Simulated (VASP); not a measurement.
# LaAgSb2 (P4/nmm) in VASP: a series of runs

Aim: see how the results for LaAgSb2 move with the level of theory and the settings. Levels: PBEsol+D3(BJ), LDA, PBEsol. Tasks: single point.

All numbers are computed with VASP 6.6.1; they aren't measurements. Logs are shortened: lines on timing, memory, paths and dates and some standing lists are left out, and cuts for length are marked.

### 1 The cell of the first run

It takes space group P4/nmm (No. 129, tetragonal). The conventional cell has a = 4.336 Å, b = 4.336 Å, c = 10.344 Å, α = 90.00°, β = 90.00°, γ = 90.00°. La (site symmetry 4mm) has 9 Sb at 3.19 to 4.47 Å and 4 Ag at 3.44 Å and 4 La at 4.34 Å within 4.5 Å. Ag (site symmetry -4m2) has 4 Sb at 2.82 Å and 4 Ag at 3.07 Å and 4 La at 3.44 Å within 3.7 Å. Sb (site symmetry 4mm) has 4 Ag at 2.82 Å and 4 La at 3.19 Å within 3.7 Å. Sb (site symmetry -4m2) has 8 Sb at 3.07 to 4.01 Å and 4 La at 3.31 Å within 4.1 Å.

### 2 Single point, PBEsol+D3(BJ)

Contents of INCAR:

```
ALGO = Normal
EDIFF = 1E-6
ENCUT = 520
GGA = PS
ISIF = 2
ISMEAR = -1
IVDW = 12
LASPH = T
LCHARG = F
LREAL = F
LWAVE = F
NBANDS = 42
NELM = 60
PREC = Accurate
SIGMA = 0.2
```

Contents of KPOINTS:

```
k-points
0
Gamma
  6 6 3
```

Contents of POSCAR:

```
LaAgSb2
1.0
    4.3363342452      0.0000000000      0.0000000000
    0.0000000000      4.3363342452      0.0000000000
    0.0000000000      0.0000000000     10.3444967024
La Ag Sb
2 2 4
Direct
    0.5000000000      0.0000000000      0.7419844287
    0.0000000000      0.5000000000      0.2580155713
    0.0000000000      0.0000000000      0.0000000000
    0.5000000000      0.5000000000      0.0000000000
    0.5000000000      0.0000000000      0.1741638822
    0.0000000000      0.5000000000      0.8258361178
    0.0000000000      0.0000000000      0.5000000000
    0.5000000000      0.5000000000      0.5000000000
```

Potentials or basis: VASP PAW PBE potentials, release 64 (La, Ag, Sb).

On the command line:

```console
$ cat potpaw_PBE.64/La/POTCAR potpaw_PBE.64/Ag/POTCAR potpaw_PBE.64/Sb/POTCAR > POTCAR
$ mpirun -np 1 vasp_std > vasp.out
```

OUTCAR:

```text
EDIFF = 1E-6
   ENCUT = 520
   GGA = PS
   ISIF = 2
   ISMEAR = -1
   IVDW = 12
   LASPH = T
   LREAL = F
   NELM = 60
   PREC = Accurate
 IVDW          = 12

 ion  position               nearest neighbor table
   1  0.500  0.000  0.742-   6 3.19   6 3.19   6 3.19   6 3.19   8 3.31   8 3.31   7 3.31   7 3.31
                             3 3.44   4 3.44   4 3.44   3 3.44
   2  0.000  0.500  0.258-   5 3.19   5 3.19   5 3.19   5 3.19   7 3.31   8 3.31   8 3.31   7 3.31
                             4 3.44   3 3.44   4 3.44   3 3.44
   3  0.000  0.000  0.000-   5 2.82   6 2.82   6 2.82   5 2.82   4 3.07   4 3.07   4 3.07   4 3.07
                             1 3.44   2 3.44   2 3.44   1 3.44
   4  0.500  0.500  0.000-   5 2.82   6 2.82   5 2.82   6 2.82   3 3.07   3 3.07   3 3.07   3 3.07
                             2 3.44   1 3.44   2 3.44   1 3.44
   5  0.500  0.000  0.174-   3 2.82   4 2.82   4 2.82   3 2.82   2 3.19   2 3.19   2 3.19   2 3.19

   6  0.000  0.500  0.826-   3 2.82   4 2.82   3 2.82   4 2.82   1 3.19   1 3.19   1 3.19   1 3.19

   7  0.000  0.000  0.500-   8 3.07   8 3.07   8 3.07   8 3.07   2 3.31   1 3.31   1 3.31   2 3.31

   8  0.500  0.500  0.500-   7 3.07   7 3.07   7 3.07   7 3.07   2 3.31   2 3.31   1 3.31   1 3.31

  LATTYP: Found a simple tetragonal cell.
 ALAT       =     4.3363342452
 C/A-ratio  =     2.3855395174

  Lattice vectors:

 A1 = (   4.3363342452,   0.0000000000,   0.0000000000)
 A2 = (   0.0000000000,   4.3363342452,   0.0000000000)
 A3 = (   0.0000000000,   0.0000000000,  10.3444967024)

Analysis of symmetry for initial positions (statically):
=====================================================================
 Subroutine PRICEL returns:
 Original cell was already a primitive cell.

 Routine SETGRP: Setting up the symmetry group for a
 simple tetragonal supercell.

 Subroutine GETGRP returns: Found 16 space group operations
 (whereof  8 operations were pure point group operations)
 out of a pool of 16 trial point group operations.

The static configuration has the point symmetry D_2d.
 The point group associated with its full space group is D_4h.

Analysis of symmetry for dynamics (positions and initial velocities):
=====================================================================
 Subroutine PRICEL returns:
 Original cell was already a primitive cell.

 Routine SETGRP: Setting up the symmetry group for a
 simple tetragonal supercell.

 Subroutine GETGRP returns: Found 16 space group operations
 (whereof  8 operations were pure point group operations)
 out of a pool of 16 trial point group operations.

The dynamic configuration has the point symmetry D_2d.
 The point group associated with its full space group is D_4h.

 Subroutine INISYM returns: Found 16 space group operations
 (whereof  8 operations are pure point group operations),
 and found     1 'primitive' translations

----------------------------------------------------------------------------------------

                                     Primitive cell

  volume of cell :     194.5158

  direct lattice vectors                    reciprocal lattice vectors
     4.336334245  0.000000000  0.000000000     0.230609529  0.000000000  0.000000000
     0.000000000  4.336334245  0.000000000     0.000000000  0.230609529  0.000000000
     0.000000000  0.000000000 10.344496702     0.000000000  0.000000000  0.096669759

  length of vectors
     4.336334245  4.336334245 10.344496702     0.230609529  0.230609529  0.096669759

  position of ions in fractional coordinates (direct lattice)
     0.500000000  0.000000000  0.741984429
     0.000000000  0.500000000  0.258015571
     0.000000000  0.000000000  0.000000000
     0.500000000  0.500000000  0.000000000
     0.500000000  0.000000000  0.174163882
     0.000000000  0.500000000  0.825836118
     0.000000000  0.000000000  0.500000000
     0.500000000  0.500000000  0.500000000

  ion indices of the primitive-cell ions
   primitive index   ion index
                 1           1
                 2           2
                 3           3
                 4           4
                 5           5
                 6           6
                 7           7
                 8           8

----------------------------------------------------------------------------------------

 KPOINTS: k-points

Automatic generation of k-mesh.
 Grid dimensions read from file:
 generate k-points for:    6    6    3

 Generating k-lattice:

  Cartesian coordinates                     Fractional coordinates (reciprocal lattice)
     0.038434922  0.000000000  0.000000000     0.166666667  0.000000000  0.000000000
     0.000000000  0.038434922  0.000000000     0.000000000  0.166666667  0.000000000
     0.000000000  0.000000000  0.032223253     0.000000000  0.000000000  0.333333333

  Length of vectors
     0.038434922  0.038434922  0.032223253

  Shift w.r.t. Gamma in fractional coordinates (k-lattice)
     0.000000000  0.000000000  0.000000000

 Subroutine IBZKPT returns following result:
 ===========================================

 Found     20 irreducible k-points:

 Following reciprocal coordinates:
            Coordinates               Weight
  0.000000  0.000000  0.000000      1.000000
  0.166667  0.000000  0.000000      4.000000
  0.333333  0.000000  0.000000      4.000000
  0.500000  0.000000  0.000000      2.000000
  0.166667  0.166667  0.000000      4.000000
  0.333333  0.166667  0.000000      8.000000
[... 12 lines left out ...]
  0.500000  0.333333  0.333333      8.000000
  0.500000  0.500000  0.333333      2.000000
   k-points           NKPTS =     20   k-points in BZ     NKDIM =     20   number of bands    NBANDS=     42
   number of dos      NEDOS =    301   number of ions     NIONS =      8
   total plane-waves  NPLWV =  81920
   dimension x,y,z NGX =    32 NGY =   32 NGZ =   80
   dimension x,y,z NGXF=    64 NGYF=   64 NGZF=  160
   ions per type =               2   2   4
   NGX,Y,Z   is equivalent  to a cutoff of  12.27, 12.27, 12.86 a.u.
   NGXF,Y,Z  is equivalent  to a cutoff of  24.54, 24.54, 25.71 a.u.
 SYSTEM =  unknown system
   PREC   = accura    normal or accurate (medium, high low for compatibility)
   ISTART =      0    job   : 0-new  1-cont  2-samecut
   ICHARG =      2    charge: 1-file 2-atom 10-const
   ISPIN  =      1    spin polarized calculation?
   LNONCOLLINEAR =      F non collinear calculations
   LSORBIT =      F    spin-orbit coupling
   LASPH  =      T    aspherical Exc in radial PAW
   ENCUT  =  520.0 eV  38.22 Ry    6.18 a.u.   8.06  8.06 19.23*2*pi/ulx,y,z
   NELM   =     60;   NELMIN=  2; NELMDL= -5     # of ELM steps
   EDIFF  = 0.1E-05   stopping-criterion for ELM
   LREAL  =      F    real-space projection
   EDIFFG = 0.1E-04   stopping-criterion for IOM
   NSW    =      0    number of steps for IOM
   IBRION =     -1    ionic relax: 0-MD 1-quasi-New 2-CG
   NFREE  =      0    steps in history (QN), initial steepest desc. (CG)
   ISIF   =      2    stress and relaxation
   ISYM   =      2    0-nonsym 1-usesym 2-fastsym
   POTIM  = 0.5000    time-step for ionic-motion
   TEBEG  =    0.0;   TEEND  =   0.0 temperature during run
   PSTRESS=    0.0 pullay stress
   NELECT =      64.0000    total number of electrons
   NUPDOWN=      -1.0000    fix difference up-down
   EMIN   =  10.00;   EMAX   =-10.00  energy-range for DOS
   EFERMI =   0.00;   METHOD = LEGACY
   ISMEAR =    -1;   SIGMA  =   0.20  broadening in eV -4-tet -1-fermi 0-gaus
   EFERMI_NEDOS =   21; number of points for ismear=-14 and -15
   IALGO  =     38    algorithm
   IMIX   =      4    mixing-type and parameters
     AMIX     =   0.40;   BMIX     =  1.00
     AMIX_MAG =   1.60;   BMIX_MAG =  1.00
  volume/ion in A,a.u.               =      24.31       164.08
  Fermi-wavevector in a.u.,A,eV,Ry     =   1.130186  2.135742 17.378995  1.277320
  Thomas-Fermi vector in A             =   2.266882
   LORBIT       =      0    0 simple, 1 ext, 2 COOP (PROOUT), +10 PAW based schemes
   GGA     = PS    functional components
   LHFCALC =     F    Hartree Fock is set to
   AEXX    =    0.0000 exact exchange contribution
   IVDW    =    12    specifies the selected vdW correction
   LEPSILON=     F    determine dielectric tensor
   LRPA    =     F    only Hartree local field effects (RPA)
 non-spin polarized calculation
  energy-cutoff  :      520.00
  volume of cell :      194.52
 maximum number of plane-waves:      5276
   NGX = 17   NGY = 17   NGZ = 39

 number of electron      63.9999996 magnetization

 Free energy of the ion-electron system (eV)
  ---------------------------------------------------
  ext. energy  EPLUGINS =         0.00000000
  ---------------------------------------------------
  free energy    TOTEN  =       -41.79531533 eV

  energy without entropy =      -41.50194457  energy(sigma->0) =      -41.64862995

 E-fermi :   9.1166     XC(G=0): -10.8651

 val. band max:        9.0443654091   @ k =   0.3333   0.0000   0.3333
 cond. band min:       9.1207481281   @ k =   0.0000   0.0000   0.3333
 fundamental gap:      0.0763827191
 Fermi energy:         9.1166420396

 k-point     1 :       0.0000    0.0000    0.0000
  band No.  band energies     occupation
      1     -23.2222      2.00000
      2     -23.2206      2.00000
      3      -7.3033      2.00000
      4      -7.1486      2.00000
      5      -6.9798      2.00000
      6      -6.9798      2.00000
[... 34 lines left out ...]
     41      11.4834      0.00001
     42      11.5624      0.00001

 k-point     2 :       0.1667    0.0000    0.0000
  band No.  band energies     occupation
      1     -23.2183      2.00000
      2     -23.2169      2.00000
      3      -7.2721      2.00000
      4      -7.1430      2.00000
      5      -7.0803      2.00000
      6      -7.0772      2.00000
[... 34 lines left out ...]
     41      11.5211      0.00001
     42      11.5655      0.00001

 k-point     3 :       0.3333    0.0000    0.0000
  band No.  band energies     occupation
      1     -23.2105      2.00000
      2     -23.2097      2.00000
      3      -7.2769      2.00000
      4      -7.2752      2.00000
      5      -7.2010      2.00000
      6      -7.1239      2.00000
[... 34 lines left out ...]
     41      11.5596      0.00001
     42      11.5799      0.00001

 k-point     4 :       0.5000    0.0000    0.0000
  band No.  band energies     occupation
      1     -23.2063      2.00000
      2     -23.2063      2.00000
      3      -7.3660      2.00000
      4      -7.3660      2.00000
      5      -7.1424      2.00000
      6      -7.1424      2.00000
[... 664 lines left out ...]
     41      11.5670      0.00001
     42      11.6300      0.00001

 k-point    19 :       0.5000    0.3333    0.3333
  band No.  band energies     occupation
      1     -23.1951      2.00000
      2     -23.1951      2.00000
      3      -7.2734      2.00000
      4      -7.2734      2.00000
      5      -7.1631      2.00000
      6      -7.1631      2.00000
[... 34 lines left out ...]
     41      11.6239      0.00001
     42      11.6508      0.00001

 k-point    20 :       0.5000    0.5000    0.3333
  band No.  band energies     occupation
      1     -23.1914      2.00000
      2     -23.1914      2.00000
      3      -7.2495      2.00000
      4      -7.2495      2.00000
      5      -7.2290      2.00000
      6      -7.2290      2.00000
[... 34 lines left out ...]
     41      11.6177      0.00001
     42      11.6420      0.00001

------------------------ aborting loop because EDIFF is reached ----------------------------------------

 Edisp (eV)   -4.52499

 E8    (eV) :    -3.2163

  FORCE on cell =-STRESS in cart. coord.  units (eV):
  Direction    XX          YY          ZZ          XY          YZ          ZX
  --------------------------------------------------------------------------------------
  -------------------------------------------------------------------------------------
  Total       0.00297     0.00297    -0.11419     0.00000     0.00000     0.00000
  in kB       0.02443     0.02443    -0.94056     0.00000     0.00000     0.00000
  external pressure =       -0.30 kB  Pullay stress =        0.00 kB

 VOLUME and BASIS-vectors are now :
 -----------------------------------------------------------------------------
  energy-cutoff  :      520.00
  volume of cell :      194.52
      direct lattice vectors                 reciprocal lattice vectors
     4.336334245  0.000000000  0.000000000     0.230609529  0.000000000  0.000000000
     0.000000000  4.336334245  0.000000000     0.000000000  0.230609529  0.000000000
     0.000000000  0.000000000 10.344496702     0.000000000  0.000000000  0.096669759

 POSITION                                       TOTAL-FORCE (eV/Angst)
 -----------------------------------------------------------------------------------
      2.16817      0.00000      7.67546        -0.000000     -0.000000     -0.005193
      0.00000      2.16817      2.66904         0.000000      0.000000      0.005193
      0.00000      0.00000      0.00000         0.000000     -0.000000      0.000000
      2.16817      2.16817      0.00000         0.000000      0.000000      0.000000
      2.16817      0.00000      1.80164         0.000000      0.000000      0.004170
      0.00000      2.16817      8.54286         0.000000     -0.000000     -0.004170
      0.00000      0.00000      5.17225         0.000000     -0.000000      0.000000
      2.16817      2.16817      5.17225        -0.000000      0.000000      0.000000
 -----------------------------------------------------------------------------------
    total drift:                                0.000000     -0.000000     -0.000000

  FREE ENERGIE OF THE ION-ELECTRON SYSTEM (eV)
  ---------------------------------------------------
  free  energy   TOTEN  =       -46.3203102714 eV

  energy  without entropy=      -46.0269395054  energy(sigma->0) =      -46.17362489
```

It took 2.5 min on 1 thread of Intel Xeon Platinum 8488C (Sapphire Rapids), shared host; peak memory 0.38 GiB.

Results:

- Free energy: -46.3203 eV
- Pressure: 0.0 GPa
- Largest force: 0.005 eV/Å
- Band gap on the k mesh: zero (bands 32 and 33 overlap by 0.80 eV)
- Dispersion energy per atom: -0.566 eV

Forces on the atoms (eV/Å):
```
La   0.000  0.000 -0.005
La   0.000  0.000  0.005
Ag   0.000  0.000  0.000
Ag   0.000  0.000  0.000
Sb   0.000  0.000  0.004
Sb   0.000  0.000 -0.004
Sb   0.000  0.000  0.000
Sb   0.000  0.000  0.000
```

Stress tensor (GPa, compression positive):
```
 0.00  0.00  0.00
 0.00  0.00  0.00
 0.00  0.00 -0.09
```

Caveat: the PAW data sets were made with another functional, which shifts forces and pressure a little; spin-orbit coupling is left out, which moves the levels of the heavy elements.

(Continued in part 2 of 2.)

The gap in the log of VASP goes by the Fermi energy; the results here count the filled bands.